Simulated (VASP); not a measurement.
# BaTaO3 (P4mm) in VASP: further runs

The runs below take BaTaO3 through single point, with PBEsol.

Everything below comes from runs of VASP 6.6.1. Logs are shortened: lines on timing, memory, paths and dates and some standing lists are left out, and cuts for length are marked.

## Step 1: The cell of the first run

The typed cell holds 5 atoms: a = 4.131 Å, b = 4.131 Å, c = 4.131 Å, α = 90.00°, β = 90.00°, γ = 90.00°.

## Step 2: Single point, PBEsol

Contents of INCAR:

```
PREC = Accurate ; ENCUT = 700
EDIFF = 1E-6 ; ISMEAR = 1
SIGMA = 0.15 ; LREAL = F
LASPH = T ; NELM = 120
ALGO = Normal ; ISIF = 2
LWAVE = F ; LCHARG = F
GGA = PS ; NBANDS = 28
GGA_COMPAT = F
```

Contents of KPOINTS:

```
regular mesh
0
Gamma
  5 5 5
```

Contents of POSCAR:

```
BaTaO3
1.0
    4.1308460000      0.0000000000      0.0000000000
    0.0000000000      4.1308460000      0.0000000000
    0.0000000000      0.0000000000      4.1308460000
Ba Ta O
1 1 3
Direct
    0.0070408689      0.0000000000      0.0000000000
    0.5073083673      0.5000000000      0.5000000000
    0.0072579938      0.5000000000      0.5000000000
    0.5073523850      0.0000000000      0.5000000000
    0.5073523850      0.5000000000      0.0000000000
```

Potentials or basis: VASP PAW PBE potentials, release 64 (Ba_sv, Ta_sv_GW, O).

Run with:

```bash
cat potpaw_PBE.64/Ba_sv/POTCAR potpaw_PBE.64/Ta_sv_GW/POTCAR potpaw_PBE.64/O/POTCAR > POTCAR
mpirun -np 1 vasp_std > vasp.out
```

OUTCAR:

```text
PREC = Accurate
   ENCUT = 700
   EDIFF = 1E-6
   ISMEAR = 1
   LREAL = F
   LASPH = T
   NELM = 120
   ISIF = 2
   GGA = PS

 ion  position               nearest neighbor table
   1  0.007  0.000  0.000-   4 2.92   5 2.92   4 2.92   5 2.92   3 2.92   3 2.92   3 2.92   3 2.92
                             4 2.92   5 2.92   4 2.92   5 2.92   2 3.58   2 3.58   2 3.58   2 3.58
   2  0.507  0.500  0.500-   3 2.07   4 2.07   5 2.07   5 2.07   4 2.07   3 2.07   1 3.58   1 3.58
                             1 3.58   1 3.58   1 3.58   1 3.58   1 3.58   1 3.58
   3  0.007  0.500  0.500-   2 2.07   2 2.07   1 2.92   1 2.92   1 2.92   1 2.92
   4  0.507  0.000  0.500-   2 2.07   2 2.07   1 2.92   1 2.92   1 2.92   1 2.92
   5  0.507  0.500  0.000-   2 2.07   2 2.07   1 2.92   1 2.92   1 2.92   1 2.92

  LATTYP: Found a simple cubic cell.
 ALAT       =     4.1308460000

  Lattice vectors:

 A1 = (   4.1308460000,   0.0000000000,   0.0000000000)
 A2 = (   0.0000000000,   4.1308460000,   0.0000000000)
 A3 = (   0.0000000000,   0.0000000000,   4.1308460000)

Analysis of symmetry for initial positions (statically):
=====================================================================
 Subroutine PRICEL returns:
 Original cell was already a primitive cell.

 Routine SETGRP: Setting up the symmetry group for a
 simple cubic supercell.

 Subroutine GETGRP returns: Found  8 space group operations
 (whereof  8 operations were pure point group operations)
 out of a pool of 48 trial point group operations.

The static configuration has the point symmetry C_4v.

Analysis of symmetry for dynamics (positions and initial velocities):
=====================================================================
 Subroutine PRICEL returns:
 Original cell was already a primitive cell.

 Routine SETGRP: Setting up the symmetry group for a
 simple cubic supercell.

 Subroutine GETGRP returns: Found  8 space group operations
 (whereof  8 operations were pure point group operations)
 out of a pool of 48 trial point group operations.

The dynamic configuration has the point symmetry C_4v.

 Subroutine INISYM returns: Found  8 space group operations
 (whereof  8 operations are pure point group operations),
 and found     1 'primitive' translations

----------------------------------------------------------------------------------------

                                     Primitive cell

  volume of cell :      70.4883

  direct lattice vectors                    reciprocal lattice vectors
     4.130846000  0.000000000  0.000000000     0.242081162  0.000000000  0.000000000
     0.000000000  4.130846000  0.000000000     0.000000000  0.242081162  0.000000000
     0.000000000  0.000000000  4.130846000     0.000000000  0.000000000  0.242081162

  length of vectors
     4.130846000  4.130846000  4.130846000     0.242081162  0.242081162  0.242081162

  position of ions in fractional coordinates (direct lattice)
     0.007040869  0.000000000  0.000000000
     0.507308367  0.500000000  0.500000000
     0.007257994  0.500000000  0.500000000
     0.507352385  0.000000000  0.500000000
     0.507352385  0.500000000  0.000000000

  ion indices of the primitive-cell ions
   primitive index   ion index
                 1           1
                 2           2
                 3           3
                 4           4
                 5           5

----------------------------------------------------------------------------------------

 KPOINTS: regular mesh

Automatic generation of k-mesh.
 Grid dimensions read from file:
 generate k-points for:    5    5    5

 Generating k-lattice:

  Cartesian coordinates                     Fractional coordinates (reciprocal lattice)
     0.048416232  0.000000000  0.000000000     0.200000000  0.000000000  0.000000000
     0.000000000  0.048416232  0.000000000     0.000000000  0.200000000  0.000000000
     0.000000000  0.000000000  0.048416232     0.000000000  0.000000000  0.200000000

  Length of vectors
     0.048416232  0.048416232  0.048416232

  Shift w.r.t. Gamma in fractional coordinates (k-lattice)
     0.000000000  0.000000000  0.000000000

 Subroutine IBZKPT returns following result:
 ===========================================

 Found     18 irreducible k-points:

 Following reciprocal coordinates:
            Coordinates               Weight
  0.000000  0.000000  0.000000      1.000000
  0.200000  0.000000  0.000000      2.000000
  0.000000  0.200000  0.000000      4.000000
  0.400000  0.000000  0.000000      2.000000
  0.000000  0.400000  0.000000      4.000000
  0.200000  0.200000  0.000000      8.000000
[... 10 lines left out ...]
  0.200000  0.400000  0.400000      8.000000
  0.400000  0.400000  0.400000      8.000000
   k-points           NKPTS =     18   k-points in BZ     NKDIM =     18   number of bands    NBANDS=     28
   number of dos      NEDOS =    301   number of ions     NIONS =      5
   total plane-waves  NPLWV =  46656
   dimension x,y,z NGX =    36 NGY =   36 NGZ =   36
   dimension x,y,z NGXF=    72 NGYF=   72 NGZF=   72
   ions per type =               1   1   3
   NGX,Y,Z   is equivalent  to a cutoff of  14.49, 14.49, 14.49 a.u.
   NGXF,Y,Z  is equivalent  to a cutoff of  28.98, 28.98, 28.98 a.u.
 SYSTEM =  unknown system
   PREC   = accura    normal or accurate (medium, high low for compatibility)
   ISTART =      0    job   : 0-new  1-cont  2-samecut
   ICHARG =      2    charge: 1-file 2-atom 10-const
   ISPIN  =      1    spin polarized calculation?
   LNONCOLLINEAR =      F non collinear calculations
   LSORBIT =      F    spin-orbit coupling
   LASPH  =      T    aspherical Exc in radial PAW
   ENCUT  =  700.0 eV  51.45 Ry    7.17 a.u.   8.91  8.91  8.91*2*pi/ulx,y,z
   NELM   =    120;   NELMIN=  2; NELMDL= -5     # of ELM steps
   EDIFF  = 0.1E-05   stopping-criterion for ELM
   LREAL  =      F    real-space projection
   EDIFFG = 0.1E-04   stopping-criterion for IOM
   NSW    =      0    number of steps for IOM
   IBRION =     -1    ionic relax: 0-MD 1-quasi-New 2-CG
   NFREE  =      0    steps in history (QN), initial steepest desc. (CG)
   ISIF   =      2    stress and relaxation
   ISYM   =      2    0-nonsym 1-usesym 2-fastsym
   POTIM  = 0.5000    time-step for ionic-motion
   TEBEG  =    0.0;   TEEND  =   0.0 temperature during run
   PSTRESS=    0.0 pullay stress
   NELECT =      41.0000    total number of electrons
   NUPDOWN=      -1.0000    fix difference up-down
   EMIN   =  10.00;   EMAX   =-10.00  energy-range for DOS
   EFERMI =   0.00;   METHOD = LEGACY
   ISMEAR =     1;   SIGMA  =   0.15  broadening in eV -4-tet -1-fermi 0-gaus
   EFERMI_NEDOS =   21; number of points for ismear=-14 and -15
   IALGO  =     38    algorithm
   IMIX   =      4    mixing-type and parameters
     AMIX     =   0.40;   BMIX     =  1.00
     AMIX_MAG =   1.60;   BMIX_MAG =  1.00
  volume/ion in A,a.u.               =      14.10        95.14
  Fermi-wavevector in a.u.,A,eV,Ry     =   1.366565  2.582434 25.408896  1.867501
  Thomas-Fermi vector in A             =   2.492695
   LORBIT       =      0    0 simple, 1 ext, 2 COOP (PROOUT), +10 PAW based schemes
   GGA     = PS    functional components
   LHFCALC =     F    Hartree Fock is set to
   AEXX    =    0.0000 exact exchange contribution
   IVDW    =     0    specifies the selected vdW correction
   LEPSILON=     F    determine dielectric tensor
   LRPA    =     F    only Hartree local field effects (RPA)
 non-spin polarized calculation
 Methfessel and Paxton  Order N= 1 SIGMA  =   0.15
  energy-cutoff  :      700.00
  volume of cell :       70.49
 maximum number of plane-waves:      2986
 NGX is ok and might be reduce to    36
   NGX = 17   NGY = 17   NGZ = 17

 number of electron      41.0000001 magnetization

 Free energy of the ion-electron system (eV)
  ---------------------------------------------------
  ext. energy  EPLUGINS =         0.00000000
  ---------------------------------------------------
  free energy    TOTEN  =       -47.51308847 eV

  energy without entropy =      -47.50917620  energy(sigma->0) =      -47.51178438

 E-fermi :   7.3602     XC(G=0): -11.4480

 val. band max:        7.3587098249   @ k =   0.4000   0.2000   0.0000
 cond. band min:       7.5745749055   @ k =   0.2000   0.2000   0.0000
 fundamental gap:      0.2158650806
 Fermi energy:         7.3601907525

 k-point     1 :       0.0000    0.0000    0.0000
  band No.  band energies     occupation
      1     -62.5342      2.00000
      2     -29.0339      2.00000
      3     -29.0339      2.00000
      4     -29.0339      2.00000
      5     -21.2839      2.00000
      6     -13.2582      2.00000
[... 20 lines left out ...]
     27      10.6306      0.00000
     28      10.6306      0.00000

 k-point     2 :       0.2000    0.0000    0.0000
  band No.  band energies     occupation
      1     -62.5341      2.00000
      2     -29.0586      2.00000
      3     -29.0330      2.00000
      4     -29.0330      2.00000
      5     -21.2554      2.00000
      6     -13.2537      2.00000
[... 20 lines left out ...]
     27      10.6350      0.00000
     28      11.8556      0.00000

 k-point     3 :       0.0000    0.2000    0.0000
  band No.  band energies     occupation
      1     -62.5341      2.00000
      2     -29.0586      2.00000
      3     -29.0330      2.00000
      4     -29.0330      2.00000
      5     -21.2554      2.00000
      6     -13.2538      2.00000
[... 20 lines left out ...]
     27      10.6350      0.00000
     28      11.8554      0.00000

 k-point     4 :       0.4000    0.0000    0.0000
  band No.  band energies     occupation
      1     -62.5339      2.00000
      2     -29.0982      2.00000
      3     -29.0315      2.00000
      4     -29.0315      2.00000
      5     -21.2087      2.00000
      6     -13.3525      2.00000
[... 392 lines left out ...]
     27      11.8633      0.00000
     28      13.0034      0.00000

 k-point    17 :       0.2000    0.4000    0.4000
  band No.  band energies     occupation
      1     -62.5335      2.00000
      2     -29.0936      2.00000
      3     -29.0934      2.00000
      4     -29.0532      2.00000
      5     -21.1473      2.00000
      6     -12.7032      2.00000
[... 20 lines left out ...]
     27      11.8633      0.00000
     28      13.0034      0.00000

 k-point    18 :       0.4000    0.4000    0.4000
  band No.  band energies     occupation
      1     -62.5333      2.00000
      2     -29.0919      2.00000
      3     -29.0916      2.00000
      4     -29.0916      2.00000
      5     -21.1212      2.00000
      6     -12.2448      2.00000
[... 20 lines left out ...]
     27      12.8509      0.00000
     28      12.8509      0.00000

------------------------ aborting loop because EDIFF is reached ----------------------------------------

  FORCE on cell =-STRESS in cart. coord.  units (eV):
  Direction    XX          YY          ZZ          XY          YZ          ZX
  --------------------------------------------------------------------------------------
  -------------------------------------------------------------------------------------
  Total       -2.8473693     -2.8461802     -2.8461802      0.0000000     -0.0000000      0.0000000
  in kB      -64.7198294    -64.6928024    -64.6928024      0.0000000     -0.0000000      0.0000000
  external PRESSURE =     -64.7018114 kB  Pullay stress =       0.0000000 kB

 VOLUME and BASIS-vectors are now :
 -----------------------------------------------------------------------------
  energy-cutoff  :      700.00
  volume of cell :       70.49
      direct lattice vectors                 reciprocal lattice vectors
     4.130846000  0.000000000  0.000000000     0.242081162  0.000000000  0.000000000
     0.000000000  4.130846000  0.000000000     0.000000000  0.242081162  0.000000000
     0.000000000  0.000000000  4.130846000     0.000000000  0.000000000  0.242081162

 POSITION                                       TOTAL-FORCE (eV/Angst)
 -----------------------------------------------------------------------------------
      0.02908      0.00000      0.00000         0.004396     -0.000000     -0.000000
      2.09561      2.06542      2.06542        -0.003060     -0.000000     -0.000000
      0.02998      2.06542      2.06542         0.002984     -0.000000      0.000000
      2.09579      0.00000      2.06542        -0.002160      0.000000     -0.000000
      2.09579      2.06542      0.00000        -0.002160     -0.000000     -0.000000
 -----------------------------------------------------------------------------------
    total drift:                               -0.000157      0.000000      0.000000

  FREE ENERGIE OF THE ION-ELECTRON SYSTEM (eV)
  ---------------------------------------------------
  free  energy   TOTEN  =       -47.5130884710 eV

  energy  without entropy=      -47.5091762049  energy(sigma->0) =      -47.51178438
```

It took 42 s on 1 thread of Intel Xeon Platinum 8488C (Sapphire Rapids), shared host; peak memory 0.24 GiB.

Results:

- Free energy: -47.5131 eV
- Pressure: -6.5 GPa
- Largest force: 0.004 eV/Å
- Band gap on the k mesh: zero (an odd number of electrons rules out a gap without spin polarisation)

Forces in eV/Å, atoms in the order of the input:
```
Ba   0.004  0.000  0.000
Ta  -0.003  0.000  0.000
O    0.003  0.000  0.000
O   -0.002  0.000  0.000
O   -0.002  0.000  0.000
```

Caveat: the cell stands under tension; the PAW data sets were made with another functional, which shifts forces and pressure a little; spin-orbit coupling is left out, which moves the levels of the heavy elements; an odd number of electrons without spin polarisation forces a metal; a magnetic or distorted state may lie lower.

## Step 3: Single point, PBEsol

Contents of INCAR:

```
SYSTEM = BaTaO3
PREC = Accurate
ENCUT = 700
EDIFF = 1E-6
ISMEAR = 1
SIGMA = 0.15
LREAL = .False.
LASPH = .True.
NELM = 120
ALGO = Normal
ISIF = 2
LWAVE = .False.
LCHARG = .False.
GGA = PS
NBANDS = 28
GGA_COMPAT = .False.
```

Contents of KPOINTS:

```
Automatic mesh
0
Gamma
  5 5 5
  0 0 0
```

POSCAR is that of step 2.

Potentials or basis: VASP PAW PBE potentials, release 64 (Ba_sv, Ta_sv_GW, O).

Run with:

```bash
cat potpaw_PBE.64/Ba_sv/POTCAR potpaw_PBE.64/Ta_sv_GW/POTCAR potpaw_PBE.64/O/POTCAR > POTCAR
mpirun -np 1 vasp_std > vasp.out
```

It took 42 s on 1 thread of Intel Xeon 6975P-C (Granite Rapids), shared host; peak memory 0.24 GiB.

The run converged. Its results:

- Free energy: -47.5131 eV
- Pressure: -6.5 GPa
- Largest force: 0.004 eV/Å
- Band gap on the k mesh: zero (an odd number of electrons rules out a gap without spin polarisation)

Forces in eV/Å, atoms in the order of the input:
```
Ba   0.004  0.000  0.000
Ta  -0.003  0.000  0.000
O    0.003  0.000  0.000
O   -0.002  0.000  0.000
O   -0.002  0.000  0.000
```

Levels at points of the mesh, in eV from the Fermi level:
```csv
k point,band 19,band 20,band 21,band 22,band 23,band 24
"(0.00, 0.00, 0.00)",-4.12,-4.12,-1.18,-1.18,-1.18,1.05
```

Caveat: the cell stands under tension; the PAW data sets were made with another functional, which shifts forces and pressure a little; spin-orbit coupling is left out, which moves the levels of the heavy elements; an odd number of electrons without spin polarisation forces a metal; a magnetic or distorted state may lie lower.

The gap in the log of VASP goes by the Fermi energy; the results here count the filled bands.